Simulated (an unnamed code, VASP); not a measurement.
# Cross-check of MgTe2Pb between VASP and the unnamed code, part 2 of 2

One calculation is typed for both programs; each brings its own data sets and cutoff. How far apart do they land? The cell is invented: As first built, before any earlier steps moved the atoms (in the runner's words): it takes the MgCdTe2 structure with some of its atoms replaced by other elements, volume scaled by an estimate. It may not be a known or stable phase. The cell is taken from a series of VASP runs on this material, whose earlier steps may have relaxed, scaled or displaced it; both programs get it as it stands.

VASP 6.6.1 and the unnamed code.

So far: Starting point; the unnamed code: band structure, HSE06.

## Step 3: VASP: band structure, HSE06

Level of this step: HSE06; plane waves and PAW (Pb_d, Te, Mg); invented cell (VASP).

The same cell, functional, mesh and smearing now go to VASP, with its own data sets and cutoff.

Lines of VASP's logs that name or quote its potential files are left out.

The run reads the wave functions of an earlier VASP run, which isn't shown here.

Contents of INCAR:

```
SYSTEM = MgTe2Pb
PREC = Accurate
ENCUT = 400
EDIFF = 1E-06
NELM = 100
ISMEAR = 0
SIGMA = 0.02
LREAL = .FALSE.
ALGO = Normal
LHFCALC = .TRUE.
AEXX = 0.25
GGA = PE
HFSCREEN = 0.2
LASPH = .TRUE.
NBANDS = 20
PRECFOCK = Fast
LORBIT = 11
LWAVE = .FALSE.
LCHARG = .FALSE.
KPAR = 2
```

Contents of POSCAR:

```
MgTe2Pb
1.0
    4.8556872069      0.0000000000      0.0000000000
    0.0000000000      4.8556872069      0.0000000000
    0.0000000000      0.0000000000      6.9888935447
Pb Te Mg
1 2 1
Direct
    0.0000000000      0.0000000000      0.0000000000
    0.0000000000      0.5000000000      0.2884569215
    0.5000000000      0.0000000000      0.7115430785
    0.5000000000      0.5000000000      0.5000000000
```

Contents of KPOINTS:

```
Automatic mesh
0
Gamma
3 3 2
0 0 0
```

Contents of KPOINTS_OPT:

```
Line mode
6
Line-mode
Reciprocal
  0.00000000   0.00000000   0.00000000 GAMMA
  0.00000000   0.50000000   0.00000000 X

  0.00000000   0.50000000   0.00000000 X
  0.50000000   0.50000000   0.00000000 M

  0.50000000   0.50000000   0.00000000 M
  0.00000000   0.00000000   0.00000000 GAMMA

  0.00000000   0.00000000   0.00000000 GAMMA
  0.00000000   0.00000000   0.50000000 Z

  0.00000000   0.00000000   0.50000000 Z
  0.00000000   0.50000000   0.50000000 R

  0.00000000   0.50000000   0.50000000 R
  0.50000000   0.50000000   0.50000000 A

  0.50000000   0.50000000   0.50000000 A
  0.00000000   0.00000000   0.50000000 Z

  0.00000000   0.50000000   0.00000000 X
  0.00000000   0.50000000   0.50000000 R

  0.50000000   0.50000000   0.00000000 M
  0.50000000   0.50000000   0.50000000 A
```

The projector-augmented-wave data sets are Pb_d, Te and Mg (PBE family, release 64).

The run is started by

```console
> mpirun -np 4 vasp_std
```

Numbers of over 12 decimals in the logs are rounded to 6 here.

The log of the run:

```text
[banner, memory and clock lines left out]
running    4 mpi-ranks, on    1 nodes
 distrk:  each k-point on    2 cores,    2 groups
 distr:  one band on    1 cores,    2 groups

 POSCAR found type information on POSCAR PbTeMg
 POSCAR found :  3 types and       4 ions
 LDA part: xc-table for (Slater+PW92), standard interpolation
 found WAVECAR, reading the header
 POSCAR, INCAR and KPOINTS ok, starting setup
 FFT: planning ... GRIDC
 FFT: planning ... GRID_SOFT
 FFT: planning ... GRID
 reading WAVECAR
 the WAVECAR file was read successfully
 initial charge from wavefunction
 entering main loop
       N       E                     dE             d eps       ncg     rms          rms(c)
DAV:   1    -0.159454207856E+02   -0.15945E+02   -0.21539E+00   240   0.113E+01    0.128E+01
DAV:   2    -0.159582645853E+02   -0.12844E-01   -0.67227E-02   308   0.191E+00    0.849E+00
DAV:   3    -0.159554859314E+02    0.27787E-02   -0.52632E-03   328   0.565E-01    0.523E+00
DAV:   4    -0.159549792227E+02    0.50671E-03   -0.16401E-03   272   0.270E-01    0.315E+00
DAV:   5    -0.159549118833E+02    0.67339E-04   -0.29496E-04   280   0.126E-01    0.191E+00
DAV:   6    -0.159548782773E+02    0.33606E-04   -0.32789E-05   276   0.571E-02    0.114E+00
DAV:   7    -0.159548701088E+02    0.81685E-05   -0.13273E-05   272   0.280E-02    0.679E-01
DAV:   8    -0.159548709090E+02   -0.80023E-06   -0.43158E-06   284   0.129E-02
   1 F= -.15954871E+02 E0= -.15954871E+02  d E =-.701488E-23
 Start KPOINTS_OPT (optional k-point list driver)
k-point batch [1-6\54]
       N       E                     dE             ncg
DAV:   1     0.191566295903E+03   -0.13960E+04      240
DAV:   2    -0.108897973093E+04   -0.12805E+04      244
DAV:   3    -0.123544519158E+04   -0.14647E+03      300
DAV:   4    -0.124400740627E+04   -0.85622E+01      324
DAV:   5    -0.124418731371E+04   -0.17991E+00      320
DAV:   6    -0.124419090243E+04   -0.35887E-02      348
DAV:   7    -0.124419095160E+04   -0.49170E-04      320
DAV:   8    -0.124419095237E+04   -0.76221E-06      240
[...]
k-point batch [49-54\54]
       N       E                     dE             ncg
DAV:   1     0.731935464397E+02   -0.41808E+04      240
DAV:   2    -0.114840585066E+04   -0.12216E+04      268
DAV:   3    -0.127628059882E+04   -0.12787E+03      292
DAV:   4    -0.128198970843E+04   -0.57091E+01      356
DAV:   5    -0.128210814138E+04   -0.11843E+00      328
DAV:   6    -0.128211033232E+04   -0.21909E-02      344
DAV:   7    -0.128211036911E+04   -0.36789E-04      320
DAV:   8    -0.128211036970E+04   -0.59063E-06      228
```

Parts of OUTCAR (step 3):

```text
ion  position               nearest neighbor table
   1  0.000  0.000  0.000-   2 3.16   3 3.16   2 3.16   3 3.16
   2  0.000  0.500  0.288-   4 2.84   4 2.84   1 3.16   1 3.16
   3  0.500  0.000  0.712-   4 2.84   4 2.84   1 3.16   1 3.16
   4  0.500  0.500  0.500-   2 2.84   3 2.84   3 2.84   2 2.84

  LATTYP: Found a simple tetragonal cell.
 ALAT       =     4.8556872069
 C/A-ratio  =     1.4393212015

 Subroutine GETGRP returns: Found  8 space group operations
 (whereof  8 operations were pure point group operations)

The static configuration has the point symmetry D_2d.

 Found      6 irreducible k-points:

   k-points           NKPTS =      6   k-points in BZ     NKDIM =     18   number of bands    NBANDS=     20

   dimension x,y,z NGX =    32 NGY =   32 NGZ =   48
   dimension x,y,z NGXF=    64 NGYF=   64 NGZF=   96

   ENCUT  =  400.0 eV  29.40 Ry    5.42 a.u.   7.92  7.92 11.40*2*pi/ulx,y,z

   NELECT =      28.0000    total number of electrons

 k-points in reciprocal lattice and weights: Automatic mesh
   0.00000000  0.00000000  0.00000000       0.056
   0.33333333  0.00000000  0.00000000       0.222
   0.33333333  0.33333333  0.00000000       0.222
   0.00000000  0.00000000  0.50000000       0.056
   0.33333333  0.00000000  0.50000000       0.222
   0.33333333  0.33333333  0.50000000       0.222

  exchange ACFDT corr.  =         0.00000000  see jH, gK, PRB 81, 115126

 average (electrostatic) potential at core
       1 -88.9793       2 -87.0872       3 -87.0872       4 -35.1316

 E-fermi :   2.3478

 k-point     1 :       0.0000    0.0000    0.0000
  band No.  band energies     occupation
    ...
     10      -0.2220      2.00000
     11       0.4423      2.00000
     12       0.7518      2.00000
     13       1.1279      2.00000
     14       1.1279      2.00000
     15       4.4413      0.00000
     16       4.7821      0.00000
     17       5.2788      0.00000
     18       5.2788      0.00000
     19       6.0809      0.00000
    ...

 k-point     2 :       0.3333    0.0000    0.0000
  band No.  band energies     occupation
    ...
     10      -0.9291      2.00000
     11       0.0205      2.00000
     12       0.1710      2.00000
     13       0.8788      2.00000
     14       2.1231      2.00000
     15       4.8370      0.00000
     16       5.5770      0.00000
     17       5.5839      0.00000
     18       5.9003      0.00000
     19       7.8127      0.00000
    ...

 k-point     3 :       0.3333    0.3333    0.0000
  band No.  band energies     occupation
    ...
     10      -0.6278      2.00000
     11      -0.5035      2.00000
     12       0.0082      2.00000
     13       0.1308      2.00000
     14       1.8173      2.00000
     15       4.2345      0.00000
     16       4.8606      0.00000
     17       6.6299      0.00000
     18       6.9495      0.00000
     19       8.3543      0.00000
    ...

  energy-cutoff  :      400.00
  volume of cell :      164.78
      direct lattice vectors                 reciprocal lattice vectors
     4.855687207  0.000000000  0.000000000     0.205944073  0.000000000  0.000000000
     0.000000000  4.855687207  0.000000000     0.000000000  0.205944073  0.000000000
     0.000000000  0.000000000  6.988893545     0.000000000  0.000000000  0.143084165

 POSITION                                       TOTAL-FORCE (eV/Angst)
 -----------------------------------------------------------------------------------
      0.00000      0.00000      0.00000        -0.000000      0.000000      0.000000
      0.00000      2.42784      2.01599         0.000000      0.000000     -0.066958
      2.42784      0.00000      4.97290         0.000000      0.000000      0.066958
      2.42784      2.42784      3.49445         0.000000      0.000000      0.000000
 -----------------------------------------------------------------------------------
    total drift:                                0.000004      0.000006     -0.000007

  FREE ENERGIE OF THE ION-ELECTRON SYSTEM (eV)
  ---------------------------------------------------
  free  energy   TOTEN  =       -15.9548709090 eV

  energy  without entropy=      -15.9548709090  energy(sigma->0) =      -15.95487091

 total charge
# of ion       s       p       d       tot
------------------------------------------
    1        1.514   0.548   9.823  11.885
    2        1.315   2.220   0.010   3.546
    3        1.315   2.220   0.010   3.546
    4        0.162   0.116   0.022   0.300
--------------------------------------------------
tot          4.307   5.104   9.865  19.277

[... 3 further parts left out ...]
```

## Step 4: Side by side

Known differences besides the potentials themselves: exact exchange at q = 0 is treated differently, which shows on coarse meshes; VASP keeps PBE cores, the unnamed code makes them for the functional; the data sets hold 56 valence electrons in the unnamed code (default PAW (the set named soft_2) files) and 28 in VASP; the cutoff is 420 eV in the unnamed code and 400 eV in VASP; VASP takes a coarser grid for exact exchange (PRECFOCK = Fast). Total energies have different zeros and are not compared.

Both answers:

```csv
quantity,unnamed code,VASP,difference
gap over the path points (eV),1.350,1.346,+0.004
```

Forces (eV/Å; atoms numbered as in POSCAR):

```csv
atom,"unnamed code x, y, z","VASP x, y, z"
Pb1,"0.000, 0.000, 0.000","0.000, 0.000, 0.000"
Te2,"0.000, 0.000, -0.068","0.000, 0.000, -0.067"
Te3,"0.000, 0.000, 0.068","0.000, 0.000, 0.067"
Mg4,"0.000, 0.000, 0.000","0.000, 0.000, 0.000"
```

Levels at points of the path, from each program's valence-band top (eV; 4 filled, then empty):

```csv
k (reciprocal lattice),unnamed code,VASP
0.000 0.000 0.000,-2.15 -1.87 -1.49 -1.49 1.82 2.20 2.65,-2.18 -1.87 -1.49 -1.49 1.82 2.16 2.66
0.000 0.400 0.000,-2.85 -2.30 -1.86 -0.38 2.40 3.03 3.11,-2.85 -2.30 -1.86 -0.39 2.41 3.04 3.11
0.300 0.500 0.000,-2.96 -2.81 -2.57 -0.86 1.79 1.81 3.81,-2.96 -2.81 -2.57 -0.86 1.79 1.80 3.80
0.500 0.500 0.000,-2.90 -2.90 -2.59 -1.39 1.35 1.35 3.29,-2.90 -2.90 -2.59 -1.38 1.35 1.35 3.29
0.300 0.300 0.000,-3.14 -2.50 -2.41 -0.67 1.70 2.53 3.98,-3.14 -2.50 -2.41 -0.67 1.70 2.54 3.97
0.000 0.000 0.100,-2.42 -1.59 -1.54 -1.54 1.80 2.25 2.71,-2.44 -1.60 -1.54 -1.54 1.80 2.22 2.72
0.000 0.000 0.500,-2.35 -2.20 -2.20 -0.60 1.46 2.92 3.20,-2.36 -2.20 -2.20 -0.60 1.43 2.89 3.19
0.000 0.400 0.500,-2.17 -2.12 -2.02 -1.53 1.79 2.75 3.31,-2.17 -2.12 -2.02 -1.54 1.75 2.76 3.31
0.300 0.500 0.500,-3.11 -2.70 -2.38 -0.36 2.48 2.48 4.20,-3.12 -2.70 -2.38 -0.37 2.47 2.49 4.19
0.500 0.500 0.500,-3.11 -3.11 -2.87 0.00 2.80 2.80 3.77,-3.12 -3.12 -2.87 0.00 2.80 2.80 3.78
```

The forces differ by 0.4 meV/Å r.m.s., which is 1.4 % of the r.m.s. force of 0.03 eV/Å (both taken over all components). Among the levels compared at these points, filled levels agree within 23 meV and empty ones within 36 meV.

## Step 5: VASP: band structure, B3LYP with an exact-exchange share of 0.2

Levels along a path test the potential and the projectors away from the mesh points.

The run reads the wave functions of an earlier VASP run, which isn't shown here.

Changes to INCAR since step 3:

```diff
@@ -10,5 +10,7 @@
 LHFCALC = .TRUE.
-AEXX = 0.25
-GGA = PE
-HFSCREEN = 0.2
+AEXX = 0.2
+GGA = B3
+AGGAX = 0.72
+AGGAC = 0.81
+ALDAC = 0.19
 LASPH = .TRUE.
@@ -16,2 +18,3 @@
 PRECFOCK = Fast
+HFRCUT = -1
 LORBIT = 11
```

POSCAR is that of step 3.

KPOINTS is that of step 3.

KPOINTS_OPT is that of step 3.

The run is started by

```console
> mpirun -np 4 vasp_std
```

The log of the run:

```text
[banner, memory and clock lines left out]
running    4 mpi-ranks, on    1 nodes
[...]
|                                                                             |
|               ----> ADVICE to this user running VASP <----                  |
|                                                                             |
|     You enforced a specific xc type in the INCAR file but a different       |
|     [... a line on the potential file left out ...]
|     I HOPE YOU KNOW WHAT YOU ARE DOING!                                     |
|                                                                             |

 LDA part: xc-table for (Slater(with rela. corr.)+VWN3), standard interpolation
 found WAVECAR, reading the header
 POSCAR, INCAR and KPOINTS ok, starting setup
[...]
HFRCUT set to (new)   8.913151
 reading WAVECAR
 the WAVECAR file was read successfully
 initial charge from wavefunction
 entering main loop
       N       E                     dE             d eps       ncg     rms          rms(c)
[...]
DAV:  10    -0.150110241197E+02   -0.73624E-06   -0.45697E-07   156   0.482E-03
   1 F= -.15011024E+02 E0= -.15011024E+02  d E =-.750094E-15
 Start KPOINTS_OPT (optional k-point list driver)
k-point batch [1-6\54]
       N       E                     dE             ncg
DAV:   1     0.188632341887E+03   -0.13989E+04      248
DAV:   2    -0.107358958193E+04   -0.12622E+04      248
DAV:   3    -0.121195292059E+04   -0.13836E+03      308
DAV:   4    -0.121880316190E+04   -0.68502E+01      312
DAV:   5    -0.121895189126E+04   -0.14873E+00      324
DAV:   6    -0.121895687203E+04   -0.49808E-02      364
DAV:   7    -0.121895693535E+04   -0.63324E-04      324
DAV:   8    -0.121895693651E+04   -0.11565E-05      268
DAV:   9    -0.121895693661E+04   -0.10184E-06      192
[...]
k-point batch [49-54\54]
       N       E                     dE             ncg
DAV:   1     0.943413357034E+02   -0.41597E+04      240
DAV:   2    -0.112714202013E+04   -0.12215E+04      264
DAV:   3    -0.125150824694E+04   -0.12437E+03      292
DAV:   4    -0.125679109203E+04   -0.52828E+01      336
DAV:   5    -0.125692975766E+04   -0.13867E+00      328
DAV:   6    -0.125693405430E+04   -0.42966E-02      344
DAV:   7    -0.125693411426E+04   -0.59961E-04      328
DAV:   8    -0.125693411520E+04   -0.94293E-06      248
```

From OUTCAR (step 5):

```text
 POSITION                                       TOTAL-FORCE (eV/Angst)
 -----------------------------------------------------------------------------------
      0.00000      0.00000      0.00000        -0.000000      0.000000      0.000000
      0.00000      2.42784      2.01599         0.000000      0.000000      0.015391
      2.42784      0.00000      4.97290         0.000000      0.000000     -0.015391
      2.42784      2.42784      3.49445         0.000000     -0.000000      0.000000
 -----------------------------------------------------------------------------------
    total drift:                               -0.000002     -0.000002     -0.000000

  FREE ENERGIE OF THE ION-ELECTRON SYSTEM (eV)
  ---------------------------------------------------
  free  energy   TOTEN  =       -15.0110241197 eV

  energy  without entropy=      -15.0110241197  energy(sigma->0) =      -15.01102412

[... 2 parts as in an earlier step ...]

[... 1 further part left out ...]
[key lines of the parts left out:]
E-fermi :   2.3306
```

## Step 6: unnamed code: band structure, B3LYP with an exact-exchange share of 0.2

The same cell, functional (in two slightly different forms), mesh and smearing now go to the unnamed code, which takes its cutoff from its data sets.

The cell is taken from a series of VASP runs on this material, whose earlier steps may have relaxed, scaled or displaced it; both programs get it as it stands.

Contents of input.yaml:

```yaml
crystal:
  lattice:
    - [4.8556872069, 0.0, 0.0]
    - [0.0, 4.8556872069, 0.0]
    - [0.0, 0.0, 6.9888935447]
  atoms:
    - { symbol: Pb, position: [0.0, 0.0, 0.0] }
    - { symbol: Te, position: [0.0, 0.5, 0.2884569215] }
    - { symbol: Te, position: [0.5, 0.0, 0.7115430785] }
    - { symbol: Mg, position: [0.5, 0.5, 0.5] }
hamiltonian:
  xc: b3lyp
  pseudopotentials: { kind: paw }
kpoints:
  mp_grid: { grid: [3, 3, 2] }
  band_path:
    path:
      - [0.0, 0.0, 0.0]
      - [0.0, 0.4, 0.0]
      - [0.3, 0.5, 0.0]
      - [0.5, 0.5, 0.0]
      - [0.3, 0.3, 0.0]
      - [0.0, 0.0, 0.1]
      - [0.0, 0.0, 0.5]
      - [0.0, 0.4, 0.5]
      - [0.3, 0.5, 0.5]
      - [0.5, 0.5, 0.5]
      - [0.3, 0.3, 0.5]
      - [0.0, 0.5, 0.1]
      - [0.5, 0.5, 0.0]
      - [0.5, 0.5, 0.5]
    npoints: 1
scf:
  occupations: { method: gaussian, width: 0.02 }
  n_extra_bands: 8
output:
  forces: true
  stress: true
  eigenvalues: true
```

The run is started by

```console
> dft run input.yaml --threads 4 --pin off --max-ram 9216MiB --backend cpu --events-out ev --progress --plain --runs-dir out
```

The log of the run:

```text
[...]
Crystal: 4 atoms, lattice volume = 164.782 Å³
Basis set: ecut = 420 eV, 3251 PW (Γ), exchange–correlation on 72×72×96 points (8 copies of the dense FFT grid, shifted against one another)
Bands: 36, of which v1, the nominal top of the filled ones, is band 28 counted from 1 (27 counted from 0)
Symmetry: 8 space group operations
[...]
k-points: 6 of 18
[...]
P = ⅓ Tr σ = 0.7374 GPa (7.374 kbar)
--- Band table (eV; the first three rows and the last of 6) ---
  k-point 0: bands = [... 24 lower, 2.7055, 3.0550, 3.4250, 3.4250, 7.1413, 7.5116, 7.8991, 7.8991, ... 4 higher]
  k-point 1: bands = [... 24 lower, 2.5649, 2.7231, 2.7231, 4.2720, 6.7390, 8.2021, 8.5352, 8.5352, ... 4 higher]
  k-point 2: bands = [... 24 lower, 2.3184, 2.4705, 3.1756, 4.3718, 7.5182, 8.1760, 8.2905, 8.5471, ... 4 higher]
  k-point 5: bands = [... 24 lower, 1.6728, 2.3345, 2.7246, 4.4650, 7.3998, 8.1949, 9.2267, 9.8924, ... 4 higher]
[key lines of the parts left out:]
Free energy (F): -27841.560835 eV
Fermi energy:    5.602097 eV
```

It took 1.8 min on 4 threads of Arm Neoverse N1, shared host; peak memory 1.4 GiB.

## Step 7: Comparison

What differs besides the data sets and the points named for the pairs above, as far as they apply: VASP's log shows a relativistic correction to its local exchange, the unnamed code's none. Total energies have different zeros and are not compared.

Compared:

```csv
quantity,unnamed code,VASP,difference
gap over the path points (eV),1.827,1.804,+0.023
```

Levels at points of the path, from each program's valence-band top (eV; 4 filled, then empty):

```csv
k (reciprocal lattice),unnamed code,VASP
0.000 0.000 0.000,-2.15 -1.80 -1.43 -1.43 2.29 2.66 3.05,-2.19 -1.81 -1.45 -1.45 2.26 2.62 3.04
0.000 0.400 0.000,-2.79 -2.24 -1.79 -0.38 2.86 3.40 3.53,-2.82 -2.27 -1.82 -0.40 2.84 3.39 3.52
0.300 0.500 0.000,-2.90 -2.74 -2.50 -0.84 2.26 2.27 4.28,-2.93 -2.75 -2.52 -0.85 2.24 2.25 4.25
0.500 0.500 0.000,-2.83 -2.83 -2.53 -1.39 1.83 1.83 3.78,-2.86 -2.86 -2.55 -1.41 1.80 1.80 3.75
0.300 0.300 0.000,-3.06 -2.44 -2.34 -0.63 2.15 2.97 4.36,-3.08 -2.45 -2.35 -0.64 2.12 2.97 4.35
0.000 0.000 0.100,-2.39 -1.54 -1.47 -1.47 2.26 2.72 3.10,-2.42 -1.56 -1.50 -1.50 2.23 2.68 3.10
0.000 0.000 0.500,-2.29 -2.13 -2.13 -0.58 1.89 3.35 3.68,-2.32 -2.15 -2.15 -0.59 1.86 3.32 3.68
0.000 0.400 0.500,-2.10 -2.06 -1.95 -1.50 2.19 3.14 3.73,-2.12 -2.09 -1.98 -1.53 2.15 3.13 3.72
0.300 0.500 0.500,-3.04 -2.62 -2.33 -0.35 2.88 2.90 4.58,-3.06 -2.64 -2.35 -0.36 2.86 2.89 4.58
0.500 0.500 0.500,-3.04 -3.04 -2.81 0.00 3.20 3.20 4.22,-3.07 -3.07 -2.85 0.00 3.19 3.19 4.21
```

Among the levels compared at these points, filled levels agree within 42 meV and empty ones within 39 meV.

## Step 8: Results

```json
{"difference in gap over the path points (band structure, HSE06)": "0.0038 eV", "difference in gap over the path points (band structure, B3LYP with an exact-exchange share of 0.2)": "0.023 eV"}
```

**Reading.** The difference in gap over the path points is 0.023 eV (band structure, B3LYP with an exact-exchange share of 0.2), within the 0.08 eV picked in this series as the mark of a large difference. Such differences can come from data sets, numerical settings and the points named under the comparisons, not from the functional's error against experiment.

[Lines on the potential files, build, host, timing and source positions are cut from VASP's logs without a mark.]

[Logs are printed without paths, hosts, clocks, repeated set-up lines and the standing remarks that a program may print on its own settings, such as how far it seeks lower states.]

[Hosts, paths, dates, database ids (printed as entryN), source tags and the programs' standing remarks are cut or masked in the printed files.]
